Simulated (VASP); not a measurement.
# Rb3ScBr6 (Fm-3m) in VASP: single point with r2SCAN

Aim: the single point of Rb3ScBr6 with r2SCAN.

Program: VASP 6.6.1. These are calculated values, not measurements. Logs are shortened: lines on timing, memory, paths and dates and some standing lists are left out, and cuts for length are marked.

## Step 1: The cell of the first run

The structure is cubic, space group Fm-3m (No. 225). Conventional cell: a = 11.822 Å, b = 11.822 Å, c = 11.822 Å, α = 90.00°, β = 90.00°, γ = 90.00°. Within 5.5 Å of Rb (site symmetry -43m) lie 12 Br at 4.19 Å and 4 Sc at 5.12 Å and 4 Rb at 5.12 Å. Within 4.3 Å of Rb (site symmetry m-3m) lie 6 Br at 3.25 Å. Sc (site symmetry m-3m) has 6 Br at 2.66 Å within 3.5 Å. Within 3.5 Å of Br (site symmetry 4mm) lie 1 Sc at 2.66 Å and 1 Rb at 3.25 Å.

## Step 2: Single point, r2SCAN

File POSCAR:

```
Rb3ScBr6
1.0
    0.0000000000      5.9107790000      5.9107790000
    5.9107790000      0.0000000000      5.9107790000
    5.9107790000      5.9107790000      0.0000000000
Rb Sc Br
3 1 6
Direct
    0.7500000000      0.7500000000      0.7500000000
    0.2500000000      0.2500000000      0.2500000000
    0.5000000000      0.5000000000      0.5000000000
    0.0000000000      0.0000000000      0.0000000000
    0.7750650000      0.2249350000      0.2249350000
    0.2249350000      0.2249350000      0.7750650000
    0.2249350000      0.7750650000      0.7750650000
    0.2249350000      0.7750650000      0.2249350000
    0.7750650000      0.2249350000      0.7750650000
    0.7750650000      0.7750650000      0.2249350000
```

File INCAR.step1:

```
SYSTEM = Rb3ScBr6
PREC     = Accurate       ! precision mode
ENCUT    = 520            ! plane-wave cutoff, eV
ISMEAR   = 0              ! smearing method
SIGMA    = 0.01           ! smearing width, eV
LREAL    = .FALSE.        ! projectors in reciprocal space
LASPH    = .TRUE.         ! aspherical terms in the spheres
NELM     = 100            ! most SCF steps
NBANDS   = 51             ! bands
GGA      = PE             ! functional
ALGO     = Normal         ! electronic algorithm
EDIFF    = 1E-4           ! SCF threshold, eV
LWAVE    = .TRUE.         ! write WAVECAR
LCHARG   = .FALSE.        ! write CHGCAR
```

File INCAR.step2:

```
SYSTEM = Rb3ScBr6
PREC     = Accurate       ! precision mode
ENCUT    = 520            ! plane-wave cutoff, eV
EDIFF    = 1E-6           ! SCF threshold, eV
ISMEAR   = 0              ! smearing method
SIGMA    = 0.01           ! smearing width, eV
LREAL    = .FALSE.        ! projectors in reciprocal space
LASPH    = .TRUE.         ! aspherical terms in the spheres
NELM     = 100            ! most SCF steps
ALGO     = Normal         ! electronic algorithm
ISIF     = 2              ! what is computed and relaxed
LWAVE    = .FALSE.        ! write WAVECAR
LCHARG   = .FALSE.        ! write CHGCAR
METAGGA  = R2SCAN         ! meta-GGA
LMIXTAU  = .TRUE.       
NBANDS   = 51             ! bands
ISTART   = 1
```

File KPOINTS:

```
Automatic mesh
0
G
  3 3 3
  0 0 0
```

Potentials or basis: VASP PAW PBE potentials, release 64 (Rb_sv, Sc_sv, Br).

Run with:

```
$ cat potpaw_PBE.64/Rb_sv/POTCAR potpaw_PBE.64/Sc_sv/POTCAR potpaw_PBE.64/Br/POTCAR > POTCAR
$ cp INCAR.step1 INCAR
$ mpirun -np 1 vasp_std > vasp.out
$ cp INCAR.step2 INCAR
$ mpirun -np 1 vasp_std > vasp.out
```

OUTCAR:

```text
SYSTEM = Rb3ScBr6
   PREC = Accurate
   ENCUT = 520
   EDIFF = 1E-6
   ISMEAR = 0
   LREAL = .FALSE.
   LASPH = .TRUE.
   NELM = 100
   ISIF = 2
   METAGGA = R2SCAN
   ISTART = 1

 ion  position               nearest neighbor table
   1  0.750  0.750  0.750-   7 4.19   9 4.19  10 4.19   5 4.19   8 4.19  10 4.19   5 4.19   6 4.19
                             9 4.19   6 4.19   7 4.19   8 4.19   3 5.12   3 5.12   3 5.12   3 5.12
   2  0.250  0.250  0.250-   5 4.19   9 4.19  10 4.19   7 4.19   8 4.19  10 4.19   6 4.19   7 4.19
                             9 4.19   5 4.19   6 4.19   8 4.19   3 5.12   3 5.12   3 5.12   3 5.12
   3  0.500  0.500  0.500-   5 3.25   6 3.25   7 3.25   8 3.25   9 3.25  10 3.25   2 5.12   2 5.12
                             1 5.12   2 5.12   2 5.12   1 5.12   1 5.12   1 5.12
   4  0.000  0.000  0.000-   5 2.66   6 2.66   7 2.66   8 2.66   9 2.66  10 2.66
   5  0.775  0.225  0.225-   4 2.66   3 3.25   2 4.19   1 4.19   1 4.19   2 4.19
   6  0.225  0.225  0.775-   4 2.66   3 3.25   2 4.19   1 4.19   1 4.19   2 4.19
   7  0.225  0.775  0.775-   4 2.66   3 3.25   1 4.19   1 4.19   2 4.19   2 4.19
   8  0.225  0.775  0.225-   4 2.66   3 3.25   2 4.19   1 4.19   1 4.19   2 4.19
   9  0.775  0.225  0.775-   4 2.66   3 3.25   1 4.19   1 4.19   2 4.19   2 4.19
  10  0.775  0.775  0.225-   4 2.66   3 3.25   1 4.19   1 4.19   2 4.19   2 4.19

  LATTYP: Found a face centered cubic cell.
 ALAT       =    11.8215580000

  Lattice vectors:

 A1 = (   0.0000000000,   5.9107790000,   5.9107790000)
 A2 = (   5.9107790000,   0.0000000000,   5.9107790000)
 A3 = (   5.9107790000,   5.9107790000,   0.0000000000)

Analysis of symmetry for initial positions (statically):
=====================================================================
 Subroutine PRICEL returns:
 Original cell was already a primitive cell.

 Routine SETGRP: Setting up the symmetry group for a
 face centered cubic supercell.

 Subroutine GETGRP returns: Found 48 space group operations
 (whereof 48 operations were pure point group operations)
 out of a pool of 48 trial point group operations.

The static configuration has the point symmetry O_h .

Analysis of symmetry for dynamics (positions and initial velocities):
=====================================================================
 Subroutine PRICEL returns:
 Original cell was already a primitive cell.

 Routine SETGRP: Setting up the symmetry group for a
 face centered cubic supercell.

 Subroutine GETGRP returns: Found 48 space group operations
 (whereof 48 operations were pure point group operations)
 out of a pool of 48 trial point group operations.

The dynamic configuration has the point symmetry O_h .

 Subroutine INISYM returns: Found 48 space group operations
 (whereof 48 operations are pure point group operations),
 and found     1 'primitive' translations

----------------------------------------------------------------------------------------

                                     Primitive cell

  volume of cell :     413.0134

  direct lattice vectors                    reciprocal lattice vectors
     0.000000000  5.910779000  5.910779000    -0.084591219  0.084591219  0.084591219
     5.910779000  0.000000000  5.910779000     0.084591219 -0.084591219  0.084591219
     5.910779000  5.910779000  0.000000000     0.084591219  0.084591219 -0.084591219

  length of vectors
     8.359103826  8.359103826  8.359103826     0.146516289  0.146516289  0.146516289

  position of ions in fractional coordinates (direct lattice)
     0.750000000  0.750000000  0.750000000
     0.250000000  0.250000000  0.250000000
     0.500000000  0.500000000  0.500000000
     0.000000000  0.000000000  0.000000000
     0.775065000  0.224935000  0.224935000
     0.224935000  0.224935000  0.775065000
     0.224935000  0.775065000  0.775065000
     0.224935000  0.775065000  0.224935000
     0.775065000  0.224935000  0.775065000
     0.775065000  0.775065000  0.224935000

  ion indices of the primitive-cell ions
   primitive index   ion index
                 1           1
                 2           2
                 3           3
                 4           4
                 5           5
                 6           6
                 7           7
                 8           8
                 9           9
                10          10

----------------------------------------------------------------------------------------

 KPOINTS: Automatic mesh

Automatic generation of k-mesh.
 Grid dimensions read from file:
 generate k-points for:    3    3    3

 Generating k-lattice:

  Cartesian coordinates                     Fractional coordinates (reciprocal lattice)
    -0.028197073  0.028197073  0.028197073     0.333333333  0.000000000  0.000000000
     0.028197073 -0.028197073  0.028197073     0.000000000  0.333333333  0.000000000
     0.028197073  0.028197073 -0.028197073     0.000000000  0.000000000  0.333333333

  Length of vectors
     0.048838763  0.048838763  0.048838763

  Shift w.r.t. Gamma in fractional coordinates (k-lattice)
     0.000000000  0.000000000  0.000000000

 Subroutine IBZKPT returns following result:
 ===========================================

 Found      4 irreducible k-points:

 Following reciprocal coordinates:
            Coordinates               Weight
  0.000000  0.000000  0.000000      1.000000
  0.333333  0.000000  0.000000      8.000000
  0.333333  0.333333  0.000000      6.000000
 -0.333333  0.333333  0.000000     12.000000
   k-points           NKPTS =      4   k-points in BZ     NKDIM =      4   number of bands    NBANDS=     51
   number of dos      NEDOS =    301   number of ions     NIONS =     10
   total plane-waves  NPLWV = 262144
   dimension x,y,z NGX =    64 NGY =   64 NGZ =   64
   dimension x,y,z NGXF=   128 NGYF=  128 NGZF=  128
   ions per type =               3   1   6
   NGX,Y,Z   is equivalent  to a cutoff of  12.73, 12.73, 12.73 a.u.
   NGXF,Y,Z  is equivalent  to a cutoff of  25.46, 25.46, 25.46 a.u.
 SYSTEM =  Rb3ScBr6
   PREC   = accura    normal or accurate (medium, high low for compatibility)
   ISTART =      1    job   : 0-new  1-cont  2-samecut
   ICHARG =      0    charge: 1-file 2-atom 10-const
   ISPIN  =      1    spin polarized calculation?
   LNONCOLLINEAR =      F non collinear calculations
   LSORBIT =      F    spin-orbit coupling
   LASPH  =      T    aspherical Exc in radial PAW
   ENCUT  =  520.0 eV  38.22 Ry    6.18 a.u.  15.54 15.54 15.54*2*pi/ulx,y,z
   NELM   =    100;   NELMIN=  2; NELMDL=  0     # of ELM steps
   EDIFF  = 0.1E-05   stopping-criterion for ELM
   LREAL  =      F    real-space projection
   EDIFFG = 0.1E-04   stopping-criterion for IOM
   NSW    =      0    number of steps for IOM
   IBRION =     -1    ionic relax: 0-MD 1-quasi-New 2-CG
   NFREE  =      0    steps in history (QN), initial steepest desc. (CG)
   ISIF   =      2    stress and relaxation
   ISYM   =      2    0-nonsym 1-usesym 2-fastsym
   POTIM  = 0.5000    time-step for ionic-motion
   TEBEG  =    0.0;   TEEND  =   0.0 temperature during run
   PSTRESS=    0.0 pullay stress
   NELECT =      80.0000    total number of electrons
   NUPDOWN=      -1.0000    fix difference up-down
   EMIN   =  10.00;   EMAX   =-10.00  energy-range for DOS
   EFERMI =   0.00;   METHOD = LEGACY
   ISMEAR =     0;   SIGMA  =   0.01  broadening in eV -4-tet -1-fermi 0-gaus
   EFERMI_NEDOS =   21; number of points for ismear=-14 and -15
   IALGO  =     38    algorithm
   IMIX   =      4    mixing-type and parameters
     AMIX     =   0.40;   BMIX     =  1.00
     AMIX_MAG =   1.60;   BMIX_MAG =  1.00
  volume/ion in A,a.u.               =      41.30       278.72
  Fermi-wavevector in a.u.,A,eV,Ry     =   0.947218  1.789983 12.207455  0.897223
  Thomas-Fermi vector in A             =   2.075291
   LORBIT       =      0    0 simple, 1 ext, 2 COOP (PROOUT), +10 PAW based schemes
   METAGGA = R2SCAN    functional components
   LHFCALC =     F    Hartree Fock is set to
   AEXX    =    0.0000 exact exchange contribution
   IVDW    =     0    specifies the selected vdW correction
   LEPSILON=     F    determine dielectric tensor
   LRPA    =     F    only Hartree local field effects (RPA)
 non-spin polarized calculation
 Gauss-broadening in eV      SIGMA  =   0.01
  energy-cutoff  :      520.00
  volume of cell :      413.01
 maximum number of plane-waves:     11150
 NGX is ok and might be reduce to    64
   NGX = 31   NGY = 31   NGZ = 31

 number of electron      80.0000001 magnetization

 Free energy of the ion-electron system (eV)
  ---------------------------------------------------
  ext. energy  EPLUGINS =         0.00000000
  ---------------------------------------------------
  free energy    TOTEN  =      -152.29538026 eV

  energy without entropy =     -152.29538026  energy(sigma->0) =     -152.29538026

 E-fermi :  -1.5683     XC(G=0):  -7.3819

 val. band max:       -1.7688280855   @ k =   0.0000   0.0000   0.0000
 cond. band min:       1.9664458585   @ k =   0.3333   0.3333   0.0000
 fundamental gap:      3.7352739440
 Fermi energy:        -1.5683497119

 k-point     1 :       0.0000    0.0000    0.0000
  band No.  band energies     occupation
      1     -52.5280      2.00000
      2     -30.1428      2.00000
      3     -30.1428      2.00000
      4     -30.1428      2.00000
      5     -28.2217      2.00000
      6     -28.2214      2.00000
[... 43 lines left out ...]
     50       5.2961      0.00000
     51       5.2961      0.00000

 k-point     2 :       0.3333    0.0000    0.0000
  band No.  band energies     occupation
      1     -52.5280      2.00000
      2     -30.1428      2.00000
      3     -30.1428      2.00000
      4     -30.1428      2.00000
      5     -28.2216      2.00000
      6     -28.2214      2.00000
[... 43 lines left out ...]
     50       5.3054      0.00000
     51       5.6867      0.00000

 k-point     3 :       0.3333    0.3333    0.0000
  band No.  band energies     occupation
      1     -52.5280      2.00000
      2     -30.1428      2.00000
      3     -30.1428      2.00000
      4     -30.1428      2.00000
      5     -28.2216      2.00000
      6     -28.2214      2.00000
[... 43 lines left out ...]
     50       5.7201      0.00000
     51       5.7279      0.00000

 k-point     4 :      -0.3333    0.3333    0.0000
  band No.  band energies     occupation
      1     -52.5280      2.00000
      2     -30.1428      2.00000
      3     -30.1428      2.00000
      4     -30.1428      2.00000
      5     -28.2215      2.00000
      6     -28.2215      2.00000
[... 43 lines left out ...]
     50       5.7115      0.00000
     51       5.9623      0.00000

------------------------ aborting loop because EDIFF is reached ----------------------------------------

  FORCE on cell =-STRESS in cart. coord.  units (eV):
  Direction    XX          YY          ZZ          XY          YZ          ZX
  --------------------------------------------------------------------------------------
  -------------------------------------------------------------------------------------
  Total       -1.4069595     -1.4069595     -1.4069595      0.0000000      0.0000000      0.0000000
  in kB       -5.4579307     -5.4579307     -5.4579307      0.0000000      0.0000000      0.0000000
  external PRESSURE =      -5.4579307 kB  Pullay stress =       0.0000000 kB

 VOLUME and BASIS-vectors are now :
 -----------------------------------------------------------------------------
  energy-cutoff  :      520.00
  volume of cell :      413.01
      direct lattice vectors                 reciprocal lattice vectors
     0.000000000  5.910779000  5.910779000    -0.084591219  0.084591219  0.084591219
     5.910779000  0.000000000  5.910779000     0.084591219 -0.084591219  0.084591219
     5.910779000  5.910779000  0.000000000     0.084591219  0.084591219 -0.084591219

 POSITION                                       TOTAL-FORCE (eV/Angst)
 -----------------------------------------------------------------------------------
      8.86617      8.86617      8.86617        -0.000000     -0.000000     -0.000000
      2.95539      2.95539      2.95539        -0.000000     -0.000000      0.000000
      5.91078      5.91078      5.91078        -0.000000      0.000000      0.000000
      0.00000      0.00000      0.00000        -0.000000     -0.000000      0.000000
      2.65908      5.91078      5.91078        -0.028736      0.000000      0.000000
      5.91078      5.91078      2.65908        -0.000000      0.000000     -0.028736
      9.16248      5.91078      5.91078         0.028736      0.000000      0.000000
      5.91078      2.65908      5.91078        -0.000000     -0.028736      0.000000
      5.91078      9.16248      5.91078        -0.000000      0.028736      0.000000
      5.91078      5.91078      9.16248        -0.000000      0.000000      0.028736
 -----------------------------------------------------------------------------------
    total drift:                                0.000000      0.000000      0.000000

  FREE ENERGIE OF THE ION-ELECTRON SYSTEM (eV)
  ---------------------------------------------------
  free  energy   TOTEN  =      -152.2953802601 eV

  energy  without entropy=     -152.2953802601  energy(sigma->0) =     -152.29538026
```

Wall time 11 min (1 thread of AMD EPYC 7R43 (Zen 3), shared host); peak memory 0.62 GiB.

What came out:

```yaml
Free_energy: -152.2954 eV
Pressure: -0.5 GPa
Largest_force: 0.029 eV/Å
Band_gap_on_the_k_mesh: 3.74 eV (least direct gap 3.74 eV)
```

Forces in eV/Å, atoms in the order of the input:
```
Rb   0.000  0.000  0.000
Rb   0.000  0.000  0.000
Rb   0.000  0.000  0.000
Sc   0.000  0.000  0.000
Br  -0.029  0.000  0.000
Br   0.000  0.000 -0.029
Br   0.029  0.000  0.000
Br   0.000 -0.029  0.000
Br   0.000  0.029  0.000
Br   0.000  0.000  0.029
```

Caveat: the PAW data sets were made with another functional, which shifts forces and pressure a little; an odd mesh through Γ misses points on the zone boundary, where band edges can lie.
